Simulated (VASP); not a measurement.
## Lattice of MnAu2, functional by functional

How much does the relaxed cell of MnAu2 depend on the functional? The starting structure is a computed structure from the Materials Project. The first relaxation on each setting starts from this cell expanded by 3 % in volume.

Program: VASP 6.6.1. Level of theory: Kohn-Sham DFT with plane waves and PAW; PBEsol, LDA, PBE, PBEsol + D3(BJ) and r2SCAN. Results are calculated unless marked as measured.

## (1) Starting point

The structure is tetragonal, space group I4/mmm (No. 139). Conventional cell: a = 3.388 Å, b = 3.388 Å, c = 8.755 Å, α = 90.00°, β = 90.00°, γ = 90.00°. Nearest to Au lie 5 Mn at 2.78 to 2.97 Å and 5 Au at 2.81 to 2.86 Å. Nearest to Mn lie 10 Au at 2.78 to 2.97 Å. Farther neighbours are not listed.

As a file:

```cif
data_structure
_symmetry_space_group_name_H-M 'P 1'
_symmetry_Int_Tables_number 1
_cell_length_a 4.9904
_cell_length_b 4.9904
_cell_length_c 4.9904
_cell_angle_alpha 140.310
_cell_angle_beta 140.310
_cell_angle_gamma 57.383
_cell_volume 50.26
loop_
_atom_site_label
_atom_site_type_symbol
_atom_site_fract_x
_atom_site_fract_y
_atom_site_fract_z
_atom_site_occupancy
Au1 Au 0.33967 0.33967 0.00000 1
Au2 Au 0.66033 0.66033 0.00000 1
Mn3 Mn 0.00000 0.00000 0.00000 1
```

## (2) Relaxation with PBEsol

PBEsol restores the gradient expansion of exchange and is tuned for the cells of solids. This run starts from the cell of an earlier relaxation, which isn't shown; the restart sets up the plane waves anew.

File INCAR:

```
SYSTEM = MnAu2
PREC = Accurate
ENCUT = 450
EDIFF = 1E-06
NELM = 100
ISMEAR = 1
SIGMA = 0.15
LREAL = .FALSE.
ALGO = Normal
GGA = PS
NBANDS = 28
ISPIN = 2
MAGMOM = 0 0 4
LASPH = .TRUE.
LMAXMIX = 4
LORBIT = 11
LWAVE = .FALSE.
LCHARG = .FALSE.
KPAR = 4
IBRION = 2
NSW = 50
ISIF = 3
EDIFFG = -0.006
```

File POSCAR:

```
MnAu2
1.0
   -1.6686666194      1.6686666194      4.3035025456
    1.6686666194     -1.6686666194      4.3035025456
    1.6686666194      1.6686666194     -4.3035025456
Au Mn
2 1
Direct
    0.3391269458      0.3391269458      0.0000000000
    0.6608730542      0.6608730542      0.0000000000
    0.0000000000      0.0000000000      0.0000000000
```

File KPOINTS:

```
Automatic mesh
0
Gamma
14 14 14
0 0 0
```

The projector-augmented-wave data sets are Au and Mn_pv (PBE family, release 64).

Launch:

```
$ mpirun -np 4 vasp_std
```

Output:

```text
[banner, memory and clock lines left out]
running    4 mpi-ranks, on    1 nodes
 distrk:  each k-point on    1 cores,    4 groups
 distr:  one band on    1 cores,    1 groups

 POSCAR found type information on POSCAR AuMn
 POSCAR found :  2 types and       3 ions
|                                                                             |
|               ----> ADVICE to this user running VASP <----                  |
|                                                                             |
|     You enforced a specific xc type in the INCAR file but a different       |
|     [... a line on the potential file left out ...]
|     I HOPE YOU KNOW WHAT YOU ARE DOING!                                     |
|                                                                             |

 LDA part: xc-table for (Slater+PW92), standard interpolation
 POSCAR, INCAR and KPOINTS ok, starting setup
 FFT: planning ... GRIDC
 FFT: planning ... GRID_SOFT
 FFT: planning ... GRID
 WAVECAR not read
 entering main loop
       N       E                     dE             d eps       ncg     rms          rms(c)
DAV:   1     0.276574166448E+03    0.27657E+03   -0.16806E+04 27908   0.122E+03
DAV:   2    -0.846077072856E+01   -0.28503E+03   -0.26788E+03 27932   0.338E+02
DAV:   3    -0.192612856610E+02   -0.10801E+02   -0.10635E+02 30468   0.736E+01
DAV:   4    -0.193711174295E+02   -0.10983E+00   -0.10978E+00 30600   0.727E+00
DAV:   5    -0.193731125148E+02   -0.19951E-02   -0.19951E-02 29508   0.985E-01    0.164E+01
DAV:   6    -0.180822451557E+02    0.12909E+01   -0.57821E+00 29208   0.270E+01    0.110E+01
DAV:   7    -0.179168003275E+02    0.16544E+00   -0.17852E+00 29428   0.269E+01    0.890E+00
DAV:   8    -0.177422796906E+02    0.17452E+00   -0.33882E-01 29456   0.681E+00    0.396E+00
DAV:   9    -0.177333244621E+02    0.89552E-02   -0.43514E-02 31608   0.254E+00    0.166E+00
DAV:  10    -0.177353184409E+02   -0.19940E-02   -0.13053E-02 29380   0.117E+00    0.224E-01
DAV:  11    -0.177356203217E+02   -0.30188E-03   -0.10818E-03 29264   0.350E-01    0.737E-02
DAV:  12    -0.177356436197E+02   -0.23298E-04   -0.14029E-04 29828   0.850E-02    0.367E-02
DAV:  13    -0.177356434984E+02    0.12129E-06   -0.85614E-06 30148   0.215E-02
   1 F= -.17735643E+02 E0= -.17735498E+02  d E =-.177356E+02  mag=     3.9639
[...]
2 F= -.17735573E+02 E0= -.17735417E+02  d E =0.706985E-04  mag=     3.9609
[...]
3 F= -.17735631E+02 E0= -.17735481E+02  d E =0.124026E-04  mag=     3.9627
 curvature:  -0.22 expect dE=-0.308E-04 dE for cont linesearch -0.280E-04
 ZBRENT: interpolating
 opt :   0.1862  next Energy=   -17.735650 (dE=-0.655E-05)
 bond charge predicted
       N       E                     dE             d eps       ncg     rms          rms(c)
DAV:   1    -0.177357534499E+02   -0.12193E-03   -0.14810E-03 29484   0.371E-01    0.878E-02
DAV:   2    -0.177356616494E+02    0.91800E-04   -0.34578E-04 29300   0.232E-01    0.823E-02
DAV:   3    -0.177356435885E+02    0.18061E-04   -0.58091E-05 29400   0.129E-01    0.291E-02
DAV:   4    -0.177356419083E+02    0.16802E-05   -0.66332E-06 28780   0.277E-02    0.131E-02
DAV:   5    -0.177356414890E+02    0.41928E-06   -0.46669E-07 14388   0.692E-03
   4 F= -.17735641E+02 E0= -.17735494E+02  d E =0.200937E-05  mag=     3.9634
 curvature:  -0.05 expect dE=-0.232E-06 dE for cont linesearch -0.914E-07
 trial: gam= 0.00000 g(F)=  0.769E-06 g(S)=  0.376E-05 ort =-0.112E-04 (trialstep = 0.837E+00)
 search vector abs. value=  0.453E-05
 reached required accuracy - stopping structural energy minimisation
```

Elapsed: 2.7 min, on 4 MPI ranks of Intel Xeon 6975P-C (Granite Rapids), shared host; peak memory 2.2 GiB.

Lines that name or quote the potential files are left out of all logs, and their timing lines are given in words.

From OUTCAR (step 2):

```text
ion  position               nearest neighbor table
   1  0.339  0.339  0.000-   3 2.74   3 2.74   3 2.74   3 2.74   2 2.77   2 2.81   2 2.81   2 2.81
                             2 2.81   3 2.92
   2  0.661  0.661  0.000-   3 2.74   3 2.74   3 2.74   3 2.74   1 2.77   1 2.81   1 2.81   1 2.81
                             1 2.81   3 2.92
   3  0.000  0.000  0.000-   2 2.74   2 2.74   2 2.74   1 2.74   2 2.74   1 2.74   1 2.74   1 2.74
                             1 2.92   2 2.92

  LATTYP: Found a body centered tetragonal cell.
 ALAT       =     3.3373332388
 C/A-ratio  =     2.5790067923

 Subroutine GETGRP returns: Found 16 space group operations
 (whereof 16 operations were pure point group operations)

The static configuration has the point symmetry D_4h.

 Found    244 irreducible k-points:

   k-points           NKPTS =    244   k-points in BZ     NKDIM =    244   number of bands    NBANDS=     28

   dimension x,y,z NGX =    36 NGY =   36 NGZ =   36
   dimension x,y,z NGXF=    72 NGYF=   72 NGZF=   72

   ENCUT  =  450.0 eV  33.07 Ry    5.75 a.u.   8.49  8.49  8.49*2*pi/ulx,y,z

   NELECT =      35.0000    total number of electrons

 k-points in reciprocal lattice and weights: Automatic mesh
   0.00000000  0.00000000  0.00000000       0.000
   0.07142857  0.00000000  0.00000000       0.003
   0.14285714  0.00000000  0.00000000       0.003
   0.21428571  0.00000000  0.00000000       0.003
   0.28571429  0.00000000 -0.00000000       0.003
   0.35714286  0.00000000 -0.00000000       0.003
   0.42857143  0.00000000  0.00000000       0.003
   0.50000000  0.00000000 -0.00000000       0.001
   0.07142857  0.07142857  0.00000000       0.003
[...]
-0.42857143 -0.42857143  0.42857143       0.001
   0.50000000  0.50000000  0.50000000       0.000

 average (electrostatic) potential at core
       1 -64.5786       2 -64.5786       3 -65.3324

 E-fermi :   9.1922

 spin component 1
 k-point     1 :       0.0000    0.0000    0.0000
  band No.  band energies     occupation
    ...
     15       6.2443      1.00000
     16       6.7290      1.00000
     17       6.7290      1.00000
     18       7.1829      1.00000
     19       7.5681      1.00000
     20      11.5213     -0.00000
     21      11.8050     -0.00000
     22      18.5538      0.00000
     23      18.5538      0.00000
     24      18.8676      0.00000
    ...

 k-point     2 :       0.0714    0.0000    0.0000
  band No.  band energies     occupation
    ...
     15       6.2480      1.00000
     16       6.7216      1.00000
     17       6.9706      1.00000
     18       7.1697      1.00000
     19       7.6326      1.00000
     20      11.2205     -0.00000
     21      12.3103      0.00000
     22      17.1647      0.00000
     23      18.0765      0.00000
     24      18.2629      0.00000
    ...

 k-point     3 :       0.1429    0.0000    0.0000
  band No.  band energies     occupation
    ...
     15       6.3098      1.00000
     16       6.7040      1.00000
     17       7.1374      1.00000
     18       7.2951      1.00000
     19       7.7929      1.00000
     20      10.9222     -0.00000
     21      13.1558      0.00000
     22      15.2380      0.00000
     23      16.8631      0.00000
     24      18.0540      0.00000
    ...

 k-point     4 :       0.2143    0.0000    0.0000
  band No.  band energies     occupation
    ...
     15       6.4014      1.00000
     16       6.7067      1.00000
     17       7.1010      1.00000
     18       7.5530      1.00000
     19       7.9428      1.00000
     20      10.6130     -0.00000
     21      13.2739      0.00000
     22      14.2191      0.00000
     23      15.8710      0.00000
     24      18.1089      0.00000
    ...

 k-point     5 :       0.2857    0.0000   -0.0000
  band No.  band energies     occupation
    ...
     15       6.4772      1.00000
     16       6.8141      1.00000
     17       7.0715      1.00000
     18       7.7531      1.00000
     19       7.9728      1.00000
     20      10.1730     -0.00000
     21      11.5343     -0.00000
     22      14.5298      0.00000
     23      15.9910      0.00000
     24      18.4763      0.00000
    ...

 k-point     6 :       0.3571    0.0000   -0.0000
  band No.  band energies     occupation
    ...
     15       6.5371      1.00000
     16       7.0377      1.00000
     17       7.0679      1.00000
     18       7.8415      1.00000
     19       7.9169      1.00000
     20       9.4727     -0.01189
     21      10.0679     -0.00000
     22      14.1165      0.00000
     23      17.2962      0.00000
     24      19.1484      0.00000
    ...

  Total        0.0108101      0.0108101      0.0004119      0.0000000      0.0000000      0.0000000
  in kB        0.3614635      0.3614635      0.0137715      0.0000000      0.0000000      0.0000000
  external PRESSURE =       0.2455662 kB  Pullay stress =       0.0000000 kB

  energy-cutoff  :      450.00
  volume of cell :       47.92
      direct lattice vectors                 reciprocal lattice vectors
    -1.668502809  1.668502809  4.302897816     0.000000000  0.299669858  0.116200761
     1.668502809 -1.668502809  4.302897816     0.299669858  0.000000000  0.116200761
     1.668502809  1.668502809 -4.302897816     0.299669858  0.299669858  0.000000000

 POSITION                                       TOTAL-FORCE (eV/Angst)
 -----------------------------------------------------------------------------------
      0.00000      0.00000      2.91844        -0.000000     -0.000000     -0.002824
      0.00000      0.00000      5.68736         0.000000      0.000000      0.002824
      0.00000      0.00000      0.00000         0.000000      0.000000     -0.000000
 -----------------------------------------------------------------------------------
    total drift:                               -0.000000     -0.000000     -0.000000

  FREE ENERGIE OF THE ION-ELECTRON SYSTEM (eV)
  ---------------------------------------------------
  free  energy   TOTEN  =       -17.7356414890 eV

  energy  without entropy=      -17.7351994656  energy(sigma->0) =      -17.73549415

 reached required accuracy - stopping structural energy minimisation

 total charge
# of ion       s       p       d       tot
------------------------------------------
    1        0.631   0.429   8.681   9.742
    2        0.631   0.429   8.681   9.742
    3        0.272   6.225   4.961  11.458
--------------------------------------------------
tot          1.534   7.083  22.324  30.941

 magnetization (x)
# of ion       s       p       d       tot
------------------------------------------
    1       -0.033  -0.026   0.097   0.038
    2       -0.033  -0.026   0.097   0.038
    3        0.025   0.015   3.741   3.781
--------------------------------------------------
tot         -0.042  -0.038   3.936   3.856

[... 6 further parts left out ...]
```

The cell holds one magnetic atom, so no antiferromagnetic order fits into it. The PAW data sets were made with PBE, which is usual practice but a small mismatch for other functionals. The run keeps the 16 symmetry operations of its start, so it cannot find a distortion of lower symmetry.

With PBEsol the relaxed cell holds 15.972 Å³ an atom, -4.66 % against the starting cell, with a = 3.337 Å and c = 8.606 Å.

## (3) Relaxation with LDA

LDA, the lowest rung, knows the local density alone. This run starts from the cell of an earlier relaxation, which isn't shown; the restart sets up the plane waves anew.

INCAR, as its differences from that of step 2:

```diff
@@ -9,3 +9,3 @@
 ALGO = Normal
-GGA = PS
+GGA = CA
 NBANDS = 28
```

File POSCAR:

```
MnAu2
1.0
   -1.6538495312      1.6538495312      4.2404557413
    1.6538495312     -1.6538495312      4.2404557413
    1.6538495312      1.6538495312     -4.2404557413
Au Mn
2 1
Direct
    0.3389249264      0.3389249264      0.0000000000
    0.6610750736      0.6610750736      0.0000000000
    0.0000000000      0.0000000000      0.0000000000
```

KPOINTS is that of step 2.

Potentials, in the order of the species: Au and Mn_pv (LDA family, release 64).

Launch:

```
$ mpirun -np 4 vasp_std
```

Output:

```text
[banner, memory and clock lines left out]
running    4 mpi-ranks, on    1 nodes
[...]
LDA part: xc-table for (Slater(with rela. corr.)+CA(PZ))
 , standard interpolation
 POSCAR, INCAR and KPOINTS ok, starting setup
[...]
entering main loop
       N       E                     dE             d eps       ncg     rms          rms(c)
DAV:   1     0.279283757739E+03    0.27928E+03   -0.16754E+04 27680   0.122E+03
DAV:   2    -0.924477798865E+01   -0.28853E+03   -0.27137E+03 27940   0.341E+02
DAV:   3    -0.202542795121E+02   -0.11010E+02   -0.10837E+02 30216   0.746E+01
DAV:   4    -0.203665399964E+02   -0.11226E+00   -0.11221E+00 30788   0.741E+00
[...]
DAV:  12    -0.187423652982E+02   -0.22389E-04   -0.11710E-04 29644   0.828E-02    0.348E-02
DAV:  13    -0.187423635066E+02    0.17917E-05   -0.72612E-06 30516   0.205E-02    0.160E-02
DAV:  14    -0.187423632160E+02    0.29055E-06   -0.12478E-06 18744   0.888E-03
   1 F= -.18742363E+02 E0= -.18742250E+02  d E =-.187424E+02  mag=     3.8032
[... from here on, the cycles between the ionic steps are left out ...]
   2 F= -.18742336E+02 E0= -.18742224E+02  d E =0.274277E-04  mag=     3.8001
   3 F= -.18742366E+02 E0= -.18742253E+02  d E =-.291759E-05  mag=     3.8015
   4 F= -.18742371E+02 E0= -.18742258E+02  d E =-.792122E-05  mag=     3.8024
[...]
reached required accuracy - stopping structural energy minimisation
```

It took 2.8 min on 4 MPI ranks; peak memory 1.9 GiB; 11 min of CPU time.

Parts of OUTCAR (step 3):

```text
  Total       -0.0079643     -0.0079643     -0.0046607      0.0000000      0.0000000      0.0000000
  in kB       -0.2751757     -0.2751757     -0.1610338      0.0000000      0.0000000      0.0000000
  external PRESSURE =      -0.2371284 kB  Pullay stress =       0.0000000 kB

 POSITION                                       TOTAL-FORCE (eV/Angst)
 -----------------------------------------------------------------------------------
      0.00000      0.00000      2.87391         0.000000      0.000000     -0.001653
      0.00000      0.00000      5.60563        -0.000000     -0.000000      0.001653
      0.00000      0.00000      0.00000         0.000000      0.000000     -0.000000
 -----------------------------------------------------------------------------------
    total drift:                                0.000000      0.000000      0.000000

  FREE ENERGIE OF THE ION-ELECTRON SYSTEM (eV)
  ---------------------------------------------------
  free  energy   TOTEN  =       -18.7423711372 eV

  energy  without entropy=      -18.7420315202  energy(sigma->0) =      -18.74225793

 magnetization (x)
# of ion       s       p       d       tot
------------------------------------------
    1       -0.030  -0.025   0.103   0.049
    2       -0.030  -0.025   0.103   0.049
    3        0.019   0.008   3.563   3.591
--------------------------------------------------
tot         -0.040  -0.041   3.770   3.689

[... 2 parts as in an earlier step ...]

[... 2 further parts left out ...]
[key lines of the parts left out:]
E-fermi :   9.6371
```

With LDA the relaxed cell holds 15.457 Å³ an atom, -7.73 % against the starting cell, with a = 3.307 Å and c = 8.480 Å. That is -3.22 % from PBEsol.

## (4) Relaxation with PBE

PBE, the usual starting point, adds the gradient of the density. This run starts from the cell of an earlier relaxation, which isn't shown; the restart sets up the plane waves anew.

INCAR, as its differences from that of step 3:

```diff
@@ -9,3 +9,3 @@
 ALGO = Normal
-GGA = CA
+GGA = PE
 NBANDS = 28
```

File POSCAR:

```
MnAu2
1.0
   -1.6975475654      1.6975475654      4.3886081038
    1.6975475654     -1.6975475654      4.3886081038
    1.6975475654      1.6975475654     -4.3886081038
Au Mn
2 1
Direct
    0.3396681442      0.3396681442      0.0000000000
    0.6603318558      0.6603318558      0.0000000000
    0.0000000000      0.0000000000      0.0000000000
```

KPOINTS is that of step 3.

The projector-augmented-wave data sets are Au and Mn_pv (PBE family, release 64).

Launch:

```
$ mpirun -np 4 vasp_std
```

Output:

```text
[banner, memory and clock lines left out]
running    4 mpi-ranks, on    1 nodes
[...]
LDA part: xc-table for (Slater+PW92), standard interpolation
 POSCAR, INCAR and KPOINTS ok, starting setup
[...]
entering main loop
       N       E                     dE             d eps       ncg     rms          rms(c)
DAV:   1     0.274208832827E+03    0.27421E+03   -0.16855E+04 27912   0.120E+03
DAV:   2    -0.661043980806E+01   -0.28082E+03   -0.26374E+03 27900   0.333E+02
DAV:   3    -0.169594840522E+02   -0.10349E+02   -0.10199E+02 30420   0.717E+01
DAV:   4    -0.170671383102E+02   -0.10765E+00   -0.10760E+00 30504   0.716E+00
[...]
DAV:  12    -0.157813880978E+02   -0.14064E-04   -0.13712E-04 29776   0.792E-02    0.398E-02
DAV:  13    -0.157813917123E+02   -0.36145E-05   -0.92123E-06 30048   0.216E-02    0.124E-02
DAV:  14    -0.157813914053E+02    0.30698E-06   -0.11995E-06 19872   0.856E-03
   1 F= -.15781391E+02 E0= -.15781471E+02  d E =-.157814E+02  mag=     4.0502
[...]
N       E                     dE             d eps       ncg     rms          rms(c)
DAV:   1    -0.157815134050E+02   -0.12169E-03   -0.19303E-03 29560   0.386E-01    0.900E-02
DAV:   2    -0.157814160278E+02    0.97377E-04   -0.35144E-04 29424   0.230E-01    0.826E-02
DAV:   3    -0.157814000304E+02    0.15997E-04   -0.52031E-05 29372   0.122E-01    0.297E-02
DAV:   4    -0.157813974469E+02    0.25836E-05   -0.61967E-06 29428   0.258E-02    0.136E-02
DAV:   5    -0.157813965129E+02    0.93400E-06   -0.83869E-07 18304   0.923E-03
   2 F= -.15781397E+02 E0= -.15781477E+02  d E =-.510757E-05  mag=     4.0510
 trial-energy change:   -0.000005  1 .order   -0.000003   -0.000007   -0.000000
 step:   1.0127(harm=  1.0127)  dis= 0.00003  next Energy=   -15.781395 (dE=-0.349E-05)
 reached required accuracy - stopping structural energy minimisation
```

Run time: 1.8 min. Hardware: 4 MPI ranks; peak memory 2.2 GiB.

Parts of OUTCAR (step 4):

```text
  Total       -0.0151273     -0.0151273      0.0054657      0.0000000      0.0000000      0.0000000
  in kB       -0.4789055     -0.4789055      0.1730355      0.0000000      0.0000000      0.0000000
  external PRESSURE =      -0.2615919 kB  Pullay stress =       0.0000000 kB

 POSITION                                       TOTAL-FORCE (eV/Angst)
 -----------------------------------------------------------------------------------
      1.69765      1.69765     -1.40769        -0.000000     -0.000000      0.001690
      0.00000      0.00000      5.79771         0.000000      0.000000     -0.001690
      1.69765      1.69765     -4.39002         0.000000      0.000000      0.000000
 -----------------------------------------------------------------------------------
    total drift:                               -0.000000     -0.000000      0.000000

  FREE ENERGIE OF THE ION-ELECTRON SYSTEM (eV)
  ---------------------------------------------------
  free  energy   TOTEN  =       -15.7813965129 eV

  energy  without entropy=      -15.7816389897  energy(sigma->0) =      -15.78147734

 magnetization (x)
# of ion       s       p       d       tot
------------------------------------------
    1       -0.035  -0.026   0.093   0.031
    2       -0.035  -0.026   0.093   0.031
    3        0.029   0.017   3.839   3.884
--------------------------------------------------
tot         -0.042  -0.036   4.024   3.946

[... 2 parts as in an earlier step ...]

[... 2 further parts left out ...]
[key lines of the parts left out:]
E-fermi :   8.6125
```

With PBE the relaxed cell holds 16.869 Å³ an atom, +0.70 % against the starting cell, with a = 3.395 Å and c = 8.780 Å. That is +5.62 % from PBEsol.

(Part 1 of 2 ends here.)

[Lines on the potential files, build, host, timing and source positions are cut from VASP's logs without a mark.]

[Logs are printed without paths, hosts, clocks, repeated set-up lines and the standing remarks that a program may print on its own settings, such as how far it seeks lower states.]

[Hosts, paths, dates, database ids (printed as entryN), source tags and the programs' standing remarks are cut or masked in the printed files.]
